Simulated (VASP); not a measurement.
Set up this calculation in VASP 6.6.1, as the native input.

- Task: single point
- Functional: PBE
- Potentials or basis: VASP PAW PBE potentials, release 64 (Na_pv, B, F)
- Cutoff: 520 eV
- k mesh: 6 × 6 × 4
- Occupations: fermi-dirac, width 0.1 eV
- Spin: no spin polarisation
- Dipole correction: no
- Further INCAR settings: ALGO = Fast; EDIFF = 1e-06; NBANDS = 50

The structure of NaBF4 lies in POSCAR:

```
NaBF4
1.0
    3.4302010000      3.1417590000      0.0000000000
    3.4302010000     -3.1417590000      0.0000000000
    0.0000000000      0.0000000000     -6.8150460000
Na B F
2 2 8
Direct
    0.6552000000      0.3448000000      0.7500000000
    0.3448000000      0.6552000000      0.2500000000
    0.1608000000      0.8392000000      0.7500000000
    0.8392000000      0.1608000000      0.2500000000
    0.2920000000      0.7080000000      0.9154000000
    0.7080000000      0.2920000000      0.4154000000
    0.7080000000      0.2920000000      0.0846000000
    0.2920000000      0.7080000000      0.5846000000
    0.1956000000      0.1332000000      0.7500000000
    0.8044000000      0.8668000000      0.2500000000
    0.1332000000      0.1956000000      0.2500000000
    0.8668000000      0.8044000000      0.7500000000
```

These files were run (other wordings do the same):

INCAR

```
SYSTEM = NaBF4
PREC     = Accurate       ! precision mode
ENCUT    = 520            ! plane-wave cutoff, eV
EDIFF    = 1E-6           ! SCF threshold, eV
ISMEAR   = -1             ! smearing method
SIGMA    = 0.1            ! smearing width, eV
LREAL    = .False.        ! projectors in reciprocal space
LASPH    = .True.         ! aspherical terms in the spheres
NELM     = 100            ! most SCF steps
ALGO     = Fast           ! electronic algorithm
ISIF     = 2              ! what is computed and relaxed
LWAVE    = .False.        ! write WAVECAR
LCHARG   = .False.        ! write CHGCAR
GGA      = PE             ! functional
NBANDS   = 50             ! bands
```

KPOINTS

```
Automatic mesh
0
Gamma
  6 6 4
  0 0 0
```

Potentials or basis: VASP PAW PBE potentials, release 64 (Na_pv, B, F).

Run with:

```console
$ cat potpaw_PBE.64/Na_pv/POTCAR potpaw_PBE.64/B/POTCAR potpaw_PBE.64/F/POTCAR > POTCAR
$ mpirun -np 1 vasp_std > vasp.out
```

It gave:

* Pressure: 4.3 GPa
* Largest force: 0.984 eV/Å
* Band gap on the k mesh: 7.98 eV, indirect (least direct gap 8.20 eV)

Wall time 3.5 min on 1 thread of AMD EPYC 9R45 96-Core Processor (Zen 5), on a shared host, peak memory 0.34 GiB.
